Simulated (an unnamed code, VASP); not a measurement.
## Cross-check of TaC (Tantalcarbide) between VASP and the unnamed code

Wanted: the spread between two codes on one cell, functional and k mesh. The cell is taken from a series of VASP runs on this material, whose earlier steps may have relaxed, scaled or displaced it; both programs get it as it stands.

Program: the unnamed code. Level of theory: plane waves, with VASP 6.6.1 beside it; relaxation of cell and atoms at PBEsol. Results are calculated unless marked as measured.

### Step 1. Starting point

Symmetry: Fm-3m, No. 225, cubic system. The conventional cell has a = 4.454 Å, b = 4.454 Å, c = 4.454 Å, α = 90.00°, β = 90.00°, γ = 90.00°. Nearest to Ta lie 6 C at 2.23 Å. Nearest to C lie 6 Ta at 2.23 Å. Farther neighbours are not listed.

### Step 2. The unnamed code: relaxation of cell and atoms, PBEsol

The unnamed code runs on its default PAW (the set named soft_2) files.

The relaxed volume is the usual yardstick between codes: its relative difference is about their pressure difference at one cell divided by the bulk modulus.

Input file input.yaml:

```yaml
crystal:
  lattice:
    - [0.0, 2.227, 2.227]
    - [2.227, 0.0, 2.227]
    - [2.227, 2.227, 0.0]
  atoms:
    - { symbol: Ta, position: [0.0, 0.0, 0.0] }
    - { symbol: C, position: [0.5, 0.5, 0.5] }
hamiltonian:
  xc: pbesol
  pseudopotentials: { kind: paw }
kpoints:
  mp_grid: { grid: [10, 10, 10] }
scf:
  occupations: { method: methfessel_paxton, width: 0.1 }
relax:
  f_tol: 0.01
  max_steps: 60
  cell: { stress_tol: 0.05 }
output:
  forces: true
  stress: true
  write_density: true
  write_potential: true
  elf: true
  volumetric_format: npy
```

Command:

```sh
dft run input.yaml --threads 4 --pin off --max-ram 9216MiB --backend cpu --events-out ev --progress --plain --runs-dir out
```

Numbers of over 12 decimals in the logs are rounded to 6 here.

Output:

```text
Engine: dft, aarch64-unknown-linux-gnu
Pseudopotentials: kind: paw
Pseudopotential: Ta, paw, valence charge 13, recommended cutoff 420 eV (normal), Ta.paw
Pseudopotential: C, paw, valence charge 4, recommended cutoff 420 eV (normal), C.paw
Functional definition: PBEsol
  exchange = pbesol_x
  correlation = pbesol_c
Crystal: 2 atoms, lattice volume = 22.090 Å³
Basis set: ecut = 420 eV, 411 PW (Γ), exchange–correlation on 48×48×48 points (8 copies of the dense FFT grid, shifted against one another)
Bands: 13, of which v1, the nominal top of the filled ones, is band 9 counted from 1 (8 counted from 0)
Symmetry: 48 space group operations
Space group: Fm-3m (ITA 225), of the structure as read, at distance tolerance 2.8e-5 Å
k-points: 47 of 1000
Non-local potential: Ta, projectors of the file, l = 0: 3, l = 1: 2, l = 2: 2, l = 3: 1
Non-local potential: C, projectors of the file, l = 0: 2, l = 1: 2, l = 2: 1
PAW form: soft (Blöchl's): semilocal exchange-correlation on the pseudo side does not see the compensation charge
PAW frozen core: Ta, regenerated for the run's functional, and the local potential with it (the file was generated under x = pbe(κ = 0.804, μ = 0.219515), c = pbe(β = 0.066725))
PAW frozen core: C, regenerated for the run's functional, and the local potential with it (the file was generated under x = pbe(κ = 0.804, μ = 0.219515), c = pbe(β = 0.066725))
PAW one-centre angular grid: Ta, 590 points (default); XC on 64 Gauss nodes
PAW one-centre angular grid: C, 110 points (default); XC on 64 Gauss nodes
Initial density: superposition of atomic densities (neutral atoms: chi_scale 0, normalization atom), corrected by the library's trained network
Initial wavefunctions: pseudopotential atomic-orbital guess
Functional: x = pbesol(κ = 0.804, μ = 0.123457), c = pbesol(β = 0.046)
SCF iter   1: F=—  HF=-10054.556921 eV  |F-HF|=—  |Δ(HF+E_count)|=         —  Δρ=8.70e-3  dr2=2.01e-2  ethr=1.77e-3  ⟨swp⟩=5.4  Hψ=3189  notcnv=0
preconditioner: auto → none  [insulator: Δε(μ)=0.119 eV  Ē_g=10.292 eV  σ=0.100 eV  W_gap=0.55  n_scr=8 (ndim 8)  ℏωp=23.7 eV  f_vac=0.000  D(μ)=0.23/eV (n_scr^D=0)  ε∞_Penn≈6.3]
SCF iter   2: F=—  HF=-10054.552527 eV  |F-HF|=—  |Δ(HF+E_count)|=   4.39e-3  S|Δr|=    0.00e0  Δρ=3.01e-3  dr2=2.46e-3  ethr=1.18e-4  ⟨swp⟩=1.0  Hψ=988  notcnv=0
SCF iter   3: F=—  HF=-10054.552009 eV  |F-HF|=—  |Δ(HF+E_count)|=   5.18e-4  S|Δr|=    0.00e0  Δρ=4.25e-4  dr2=2.72e-5  ethr=1.45e-5  ⟨swp⟩=2.1  Hψ=760  notcnv=0
SCF iter   4: F=—  HF=-10054.552008 eV  |F-HF|=—  |Δ(HF+E_count)|=   1.18e-6  S|Δr|=    0.00e0  Δρ=6.12e-5  dr2=4.07e-7  ethr=1.60e-7  ⟨swp⟩=2.1  Hψ=753  notcnv=0
SCF iter   5: F=-10054.552008 eV  HF=-10054.552008 eV  |F-HF|=2.75e-10  |Δ(HF+E_count)|=   1.23e-7  S|Δr|=    0.00e0  Δρ=4.74e-6  dr2=1.71e-9  ethr=5.88e-10  ⟨swp⟩=8.3  Hψ=3244  notcnv=0
SCF 1 converged in 5 iterations: F = -10054.552008 eV  dr2 = 1.71e-9
  greatest PAW one-centre occupation: 1.000 electrons in one spin orbital (limit 2), on the Ta atom at site 0 (counted from 0), in its partial waves of l = 0
relax step   1: F+E_penalty+E_count = -10054.55200790 eV  Δ(F+E_penalty+E_count) = +0.000e0 eV  max|allowed force component| = 3.024e-30 eV/Å  Δτ_max = 0.0000 Å  P = -3.367 GPa  Ω = 22.090 Å³  (5 SCF iters, dr2 threshold 1.00e-7 eV, accepted)
[...]
relax step   2: F+E_penalty+E_count = -10054.55413895 eV  Δ(F+E_penalty+E_count) = -2.131e-3 eV  max|allowed force component| = 7.560e-31 eV/Å  Δτ_max = 0.0000 Å  P = +2.079 GPa  Ω = 21.743 Å³  energy of the carried Pulay correction = +6.567e-4 eV  (5 SCF iters, dr2 threshold 2.00e-7 eV, accepted)
[...]
relax step   3: F+E_penalty+E_count = -10054.55472176 eV  Δ(F+E_penalty+E_count) = -5.828e-4 eV  max|allowed force component| = 1.118e-30 eV/Å  Δτ_max = 0.0000 Å  P = -0.033 GPa  Ω = 21.874 Å³  energy of the carried Pulay correction = +4.073e-4 eV  (4 SCF iters, dr2 threshold 2.00e-7 eV, accepted)
[...]
relax step   4: F+E_penalty+E_count = -10054.55431356 eV  Δ(F+E_penalty+E_count) = +4.082e-4 eV  max|allowed force component| = 3.123e-30 eV/Å  Δτ_max = 0.0000 Å  P = -0.056 GPa  Ω = 21.874 Å³  stress off target by 5.65e-2 GPa  SCF on the basis re-selected at this cell (its energy is not comparable with the rows above)  (4 SCF iters)
[...]
relax step   5: F+E_penalty+E_count = -10054.55432093 eV  Δ(F+E_penalty+E_count) = -7.371e-6 eV  max|allowed force component| = 1.874e-30 eV/Å  Δτ_max = 0.0000 Å  P = -0.001 GPa  Ω = 21.871 Å³  energy of the carried Pulay correction = +6.743e-6 eV  (3 SCF iters, dr2 threshold 7.97e-9 eV, accepted)
[...]
relax step   6: F+E_penalty+E_count = -10054.55432093 eV  Δ(F+E_penalty+E_count) = -2.510e-10 eV  max|allowed force component| = 1.775e-30 eV/Å  Δτ_max = 0.0000 Å  P = -0.001 GPa  Ω = 21.871 Å³  stress off target by 8.65e-4 GPa  SCF on the basis re-selected at this cell (its energy is not comparable with the rows above)  (4 SCF iters)
basis re-selected at this cell: Δ(F+E_penalty+E_count) = -2.510e-10 eV, ΔP = -0.000 GPa vs the last step (what re-selecting the basis moved, of the pressure what is left beyond the Pulay correction that the steps carried, after the strain that the cell walked since its last selection, with what the two solves' SCF thresholds leave and, on support functions, any second-order correction that the steps lacked; it is no  [...]
SCF converged after 4 iterations
Stability not checked: this state was not tested for a lower state beside it, because cold or Methfessel-Paxton smearing, or corrected tetrahedra, fill the levels in a way that the test cannot read (fill_not_monotonic; see scf.lower_state_search)
Free energy (F): -10054.554321 eV
Harris-Foulkes:  -10054.554321 eV  (|F-HF|=0.00e0)
Internal energy: -10054.554588 eV  (E = F + TS)
E sigma→0 (E₀):  -10054.554388 eV
Entropy (-TS):   0.000268 eV (0.134 meV/atom)
Fermi energy:    19.997156 eV
--- Per-component energies (eV) ---
  E_band       = -62.484016
  E_kinetic    = 457.480295
  E_local      = -548.285688  (includes V_loc(G=0)·N_el)
  E_nonlocal   = 43.857912
  E_hartree    = 186.209436
  E_xc         = -266.521023
  E_vxc        = -265.532283  (∫ρ·V_xc dr)
  E_paw        = -8368.054259  (= ΣΔE_a)
  E_vpaw       = -122.423248  (= ΣTr[D̂ρ^β])
  E_aug_tail   = 0.000131  (compensation charges beyond the density's cutoff)
  E_ewald      = -1559.476140
  E_core_change = 0.234747  (= ΣΔE_core)
  E_smearing   = 0.000268  (= −TS)
  E_closure    = -0.000000  (closes the sum)
  Σ components = -10054.554321   (vs F -10054.554321, Δ=0.00e0)
--- Forces (eV/Å), atoms counted from 1 ---
  atom   1  Ta    -0.00000000     0.00000000     0.00000000
  atom   2  C      0.00000000     0.00000000    -0.00000000
  max |Σ_I F_I| component: 2.76e-30 eV/Å
--- Stress (GPa, compression-positive) ---
       -0.000865      -0.000000      -0.000000
       -0.000000      -0.000865       0.000000
       -0.000000      -0.000000      -0.000865
  P = ⅓ Tr σ = -0.0009 GPa (-0.009 kbar)
--- Band table (eV; the first three rows and the last of 47) ---
  k-point 0: bands = [... 5 lower, 18.7232, 18.7232, 18.7232, 19.6356, 19.6356, 19.6356, 20.7578, 20.7578]
  k-point 1: bands = [... 5 lower, 17.5315, 17.9857, 17.9857, 19.2851, 19.2851, 20.2545, 22.4106, 22.4106]
  k-point 2: bands = [... 5 lower, 15.7395, 16.5576, 16.5576, 19.9933, 19.9933, 20.8234, 24.7513, 24.7513]
  k-point 46: bands = [... 5 lower, 15.0410, 15.0602, 15.1384, 20.7835, 22.6344, 24.2867, 24.9923, 26.7295]
--- Relaxed structure (4 steps of the walk, 4 accepted, 2 SCFs on fresh bases) ---
  F+E_penalty+E_count = -10054.55432093 eV   max|allowed force component| = 1.775e-30 eV/Å   (the final SCF, on the basis selected at the relaxed cell)
  cell:  # Å, volume = 21.8706 Å³
    - [0, 2.219610, 2.219610]
    - [2.219610, 0, 2.219610]
    - [2.219610, 2.219610, 0]
  atoms:
    - { symbol: Ta, position: [0, 0, 0] }
    - { symbol: C, position: [0.5, 0.5, 0.5] }
```

Wall time 1.7 s (4 threads of Arm Neoverse V2, shared host); peak memory 0.3 GiB.

### Step 3. VASP: relaxation of cell and atoms, PBEsol

The same cell, functional, mesh and smearing now go to VASP, with its own data sets and cutoff.

Lines of VASP's logs that name or quote its potential files are left out.

Input file INCAR:

```
SYSTEM = TaC
PREC = Accurate
ENCUT = 520
EDIFF = 1E-06
NELM = 100
ISMEAR = 1
SIGMA = 0.1
LREAL = .FALSE.
ALGO = Normal
GGA = PS
NBANDS = 13
LORBIT = 11
LWAVE = .FALSE.
LCHARG = .FALSE.
KPAR = 2
IBRION = 2
NSW = 50
ISIF = 3
EDIFFG = -0.01
```

Input file POSCAR:

```
TaC
1.0
    0.0000000000      2.2270000000      2.2270000000
    2.2270000000      0.0000000000      2.2270000000
    2.2270000000      2.2270000000      0.0000000000
Ta C
1 1
Direct
    0.0000000000      0.0000000000      0.0000000000
    0.5000000000      0.5000000000      0.5000000000
```

Input file KPOINTS:

```
Automatic mesh
0
Gamma
10 10 10
0 0 0
```

PAW data sets: Ta_pv and C (PBE family, release 64).

Command:

```sh
mpirun -np 2 vasp_std
```

Output:

```text
[banner, memory and clock lines left out]
running    2 mpi-ranks, on    1 nodes
 distrk:  each k-point on    1 cores,    2 groups
 distr:  one band on    1 cores,    1 groups

 POSCAR found type information on POSCAR TaC
 POSCAR found :  2 types and       2 ions
|                                                                             |
|               ----> ADVICE to this user running VASP <----                  |
|                                                                             |
|     You enforced a specific xc type in the INCAR file but a different       |
|     [... a line on the potential file left out ...]
|     I HOPE YOU KNOW WHAT YOU ARE DOING!                                     |
|                                                                             |

 LDA part: xc-table for (Slater+PW92), standard interpolation
 POSCAR, INCAR and KPOINTS ok, starting setup
 FFT: planning ... GRIDC
 FFT: planning ... GRID_SOFT
 FFT: planning ... GRID
 WAVECAR not read
 entering main loop
       N       E                     dE             d eps       ncg     rms          rms(c)
DAV:   1     0.800953278668E+02    0.80095E+02   -0.78854E+03  1222   0.112E+03
DAV:   2    -0.240806469225E+02   -0.10418E+03   -0.99498E+02  1492   0.297E+02
DAV:   3    -0.267551012452E+02   -0.26745E+01   -0.26518E+01  1467   0.442E+01
DAV:   4    -0.267723537848E+02   -0.17253E-01   -0.17249E-01  1362   0.384E+00
DAV:   5    -0.267724671380E+02   -0.11335E-03   -0.11335E-03  1435   0.284E-01    0.248E+01
DAV:   6    -0.236087391033E+02    0.31637E+01   -0.84789E+00  1393   0.258E+01    0.936E+00
DAV:   7    -0.235651840290E+02    0.43555E-01   -0.37397E-01  1402   0.487E+00    0.598E+00
DAV:   8    -0.235366950576E+02    0.28489E-01   -0.10803E-01  1432   0.245E+00    0.108E+00
DAV:   9    -0.235315727092E+02    0.51223E-02   -0.14268E-02  1407   0.754E-01    0.123E-01
DAV:  10    -0.235315228175E+02    0.49892E-04   -0.68454E-04  1542   0.315E-01    0.323E-02
DAV:  11    -0.235314999010E+02    0.22916E-04   -0.45956E-05  1457   0.682E-02    0.880E-03
DAV:  12    -0.235314996716E+02    0.22941E-06   -0.61693E-06  1382   0.215E-02
   1 F= -.23531500E+02 E0= -.23531604E+02  d E =-.235315E+02
 curvature:   0.00 expect dE= 0.000E+00 dE for cont linesearch  0.000E+00
 trial: gam= 0.00000 g(F)=  0.366E-65 g(S)=  0.897E-02 ort = 0.000E+00 (trialstep = 0.100E+01)
 search vector abs. value=  0.897E-02
 bond charge predicted
       N       E                     dE             d eps       ncg     rms          rms(c)
DAV:   1    -0.235638951785E+02   -0.32395E-01   -0.12713E+00  1222   0.142E+01    0.236E+00
DAV:   2    -0.235332900001E+02    0.30605E-01   -0.39613E-02  1437   0.245E+00    0.830E-01
DAV:   3    -0.235253210559E+02    0.79689E-02   -0.14220E-02  1382   0.123E+00    0.125E-01
DAV:   4    -0.235249689757E+02    0.35208E-03   -0.10341E-03  1522   0.360E-01    0.116E-01
DAV:   5    -0.235250033654E+02   -0.34390E-04   -0.74446E-05  1622   0.796E-02    0.110E-02
DAV:   6    -0.235250031619E+02    0.20346E-06   -0.32152E-06  1367   0.159E-02
   2 F= -.23525003E+02 E0= -.23525086E+02  d E =0.649651E-02
 trial-energy change:    0.006497  1 .order    0.006602   -0.008969    0.022173
 step:   0.2922(harm=  0.2880)  dis= 0.00000  next Energy=   -23.532813 (dE=-0.131E-02)
 bond charge predicted
       N       E                     dE             d eps       ncg     rms          rms(c)
DAV:   1    -0.235524611067E+02   -0.27458E-01   -0.64713E-01  1222   0.103E+01    0.166E+00
DAV:   2    -0.235369440751E+02    0.15517E-01   -0.20368E-02  1442   0.173E+00    0.581E-01
DAV:   3    -0.235330419924E+02    0.39021E-02   -0.69163E-03  1387   0.824E-01    0.982E-02
DAV:   4    -0.235328187668E+02    0.22323E-03   -0.61373E-04  1477   0.281E-01    0.795E-02
DAV:   5    -0.235328263683E+02   -0.76014E-05   -0.41320E-05  1630   0.591E-02    0.885E-03
DAV:   6    -0.235328259513E+02    0.41694E-06   -0.20223E-06  1215   0.120E-02
   3 F= -.23532826E+02 E0= -.23532924E+02  d E =-.132628E-02
 curvature:  -0.14 expect dE=-0.465E-10 dE for cont linesearch -0.465E-10
 trial: gam= 0.00000 g(F)=  0.501E-64 g(S)=  0.323E-09 ort =-0.170E-05 (trialstep = 0.858E+00)
 search vector abs. value=  0.423E-09
 reached required accuracy - stopping structural energy minimisation
```

Hardware: 2 MPI ranks of AMD EPYC 7R43 (Zen 3), shared host.

OUTCAR, selected parts (step 3):

```text
ion  position               nearest neighbor table
   1  0.000  0.000  0.000-   2 2.23   2 2.23   2 2.23   2 2.23   2 2.23   2 2.23
   2  0.500  0.500  0.500-   1 2.23   1 2.23   1 2.23   1 2.23   1 2.23   1 2.23

  LATTYP: Found a face centered cubic cell.
 ALAT       =     4.4540000000

 Subroutine GETGRP returns: Found 48 space group operations
 (whereof 48 operations were pure point group operations)

The static configuration has the point symmetry O_h .

 Found     47 irreducible k-points:

   k-points           NKPTS =     47   k-points in BZ     NKDIM =     47   number of bands    NBANDS=     13

   dimension x,y,z NGX =    24 NGY =   24 NGZ =   24
   dimension x,y,z NGXF=    48 NGYF=   48 NGZF=   48

   ENCUT  =  520.0 eV  38.22 Ry    6.18 a.u.   5.86  5.86  5.86*2*pi/ulx,y,z

   NELECT =      15.0000    total number of electrons

 k-points in reciprocal lattice and weights: Automatic mesh
   0.00000000  0.00000000  0.00000000       0.001
   0.10000000  0.00000000  0.00000000       0.008
   0.20000000  0.00000000  0.00000000       0.008
   0.30000000  0.00000000  0.00000000       0.008
   0.40000000  0.00000000  0.00000000       0.008
   0.50000000  0.00000000  0.00000000       0.004
   0.10000000  0.10000000  0.00000000       0.006
   0.20000000  0.10000000  0.00000000       0.024
   0.30000000  0.10000000  0.00000000       0.024
[...]
-0.30000000  0.40000000  0.20000000       0.024
  -0.30000000  0.50000000  0.20000000       0.012

 average (electrostatic) potential at core
       1 -34.8989       2 -46.8386

 E-fermi :   8.2199

 k-point     1 :       0.0000    0.0000    0.0000
  band No.  band energies     occupation
    ...
      6       6.9503      2.00000
      7       6.9503      2.00000
      8       7.8801      2.00002
      9       7.8801      2.00002
     10       7.8801      2.00002
     11       8.9750     -0.00000
     12       8.9750     -0.00000
     13      15.0293      0.00000

 k-point     2 :       0.1000    0.0000    0.0000
  band No.  band energies     occupation
    ...
      5       5.7647      2.00000
      6       6.2193      2.00000
      7       6.2193      2.00000
      8       7.5125      2.00000
      9       7.5125      2.00000
     10       8.4926     -0.00079
     11      10.6405      0.00000
     12      10.6405      0.00000
     13      15.5532      0.00000

 k-point     3 :       0.2000    0.0000    0.0000
  band No.  band energies     occupation
    ...
      5       3.9729      2.00000
      6       4.7938      2.00000
      7       4.7938      2.00000
      8       8.2173      1.04436
      9       8.2173      1.04436
     10       9.0589     -0.00000
     11      12.9855      0.00000
     12      12.9855      0.00000
     13      16.6331      0.00000

  Total        0.0000668      0.0000668      0.0000668      0.0000000     -0.0000000      0.0000000
  in kB        0.0048799      0.0048799      0.0048799      0.0000000     -0.0000000      0.0000000
  external PRESSURE =       0.0048799 kB  Pullay stress =       0.0000000 kB

  energy-cutoff  :      520.00
  volume of cell :       21.93
      direct lattice vectors                 reciprocal lattice vectors
     0.000000000  2.221473828  2.221473828    -0.225075800  0.225075800  0.225075800
     2.221473828  0.000000000  2.221473828     0.225075800 -0.225075800  0.225075800
     2.221473828  2.221473828  0.000000000     0.225075800  0.225075800 -0.225075800

 POSITION                                       TOTAL-FORCE (eV/Angst)
 -----------------------------------------------------------------------------------
      0.00000      0.00000      0.00000        -0.000000     -0.000000     -0.000000
      2.22147      2.22147      2.22147         0.000000      0.000000      0.000000
 -----------------------------------------------------------------------------------
    total drift:                                0.000000     -0.000000     -0.000000

  FREE ENERGIE OF THE ION-ELECTRON SYSTEM (eV)
  ---------------------------------------------------
  free  energy   TOTEN  =       -23.5328259513 eV

  energy  without entropy=      -23.5331191089  energy(sigma->0) =      -23.53292367

 reached required accuracy - stopping structural energy minimisation

 total charge
# of ion       s       p       d       tot
------------------------------------------
    1        0.302   6.281   2.414   8.997
    2        0.860   1.578   0.000   2.438
--------------------------------------------------
tot          1.162   7.859   2.414  11.435

[... 3 further parts left out ...]
```

CONTCAR:

```
TaC
   1.00000000000000
     0.0000000000000000    2.2214738278038184    2.2214738278038184
     2.2214738278038184    0.0000000000000000    2.2214738278038184
     2.2214738278038184    2.2214738278038184    0.0000000000000000
  Ta              C
     1     1
Direct
     0.0000000000000000    0.0000000000000000    0.0000000000000000
     0.5000000000000000    0.5000000000000000    0.5000000000000000
```

### Step 4. Comparison

Known differences besides the potentials themselves: both relaxations stop at a tolerance, which leaves soft axes loose, and VASP keeps its plane-wave basis; the data sets hold 17 valence electrons in the unnamed code (default PAW (the set named soft_2) files) and 15 in VASP; the cutoff is 420 eV in the unnamed code and 520 eV in VASP; the unnamed code makes its cores anew for this functional, VASP keeps those of its PBE data sets; VASP leaves aspherical gradient terms in its spheres out (LASPH is not set), the unnamed code keeps them; the unnamed code adds a Pulay correction to the stress that steers its cell, VASP none. Total energies have different zeros and are not compared.

Both answers:

```tsv
quantity	unnamed code	VASP	difference
volume (Å³)	21.87	21.93	-0.25 %
edge a after relaxation, in the typed setting (Å)	3.139	3.142	-0.08 %
```

The walks stopped with 0.00 GPa left in the unnamed code and 0.00 GPa in VASP; each walk ends within a tolerance, so the volume difference is uncertain by about these residues over the bulk modulus, most in soft cells.

### Step 5. Results

| Quantity | Value |
| --- | --- |
| difference in volume (relaxation of cell and atoms, PBEsol) | -0.25 % |

In words: The difference in volume is -0.25 % (relaxation of cell and atoms, PBEsol), within the 1.2 % picked in this series as the mark of a large difference, as far as the stopping tolerances let one tell. Such differences can come from data sets, numerical settings and the points named under the comparisons, not from the functional's error against experiment.

[Lines on the potential files, build, host, timing and source positions are cut from VASP's logs without a mark.]

[Logs are printed without paths, hosts, clocks, repeated set-up lines and the standing remarks that a program may print on its own settings, such as how far it seeks lower states.]

[Hosts, paths, dates, database ids (printed as entryN), source tags and the programs' standing remarks are cut or masked in the printed files.]
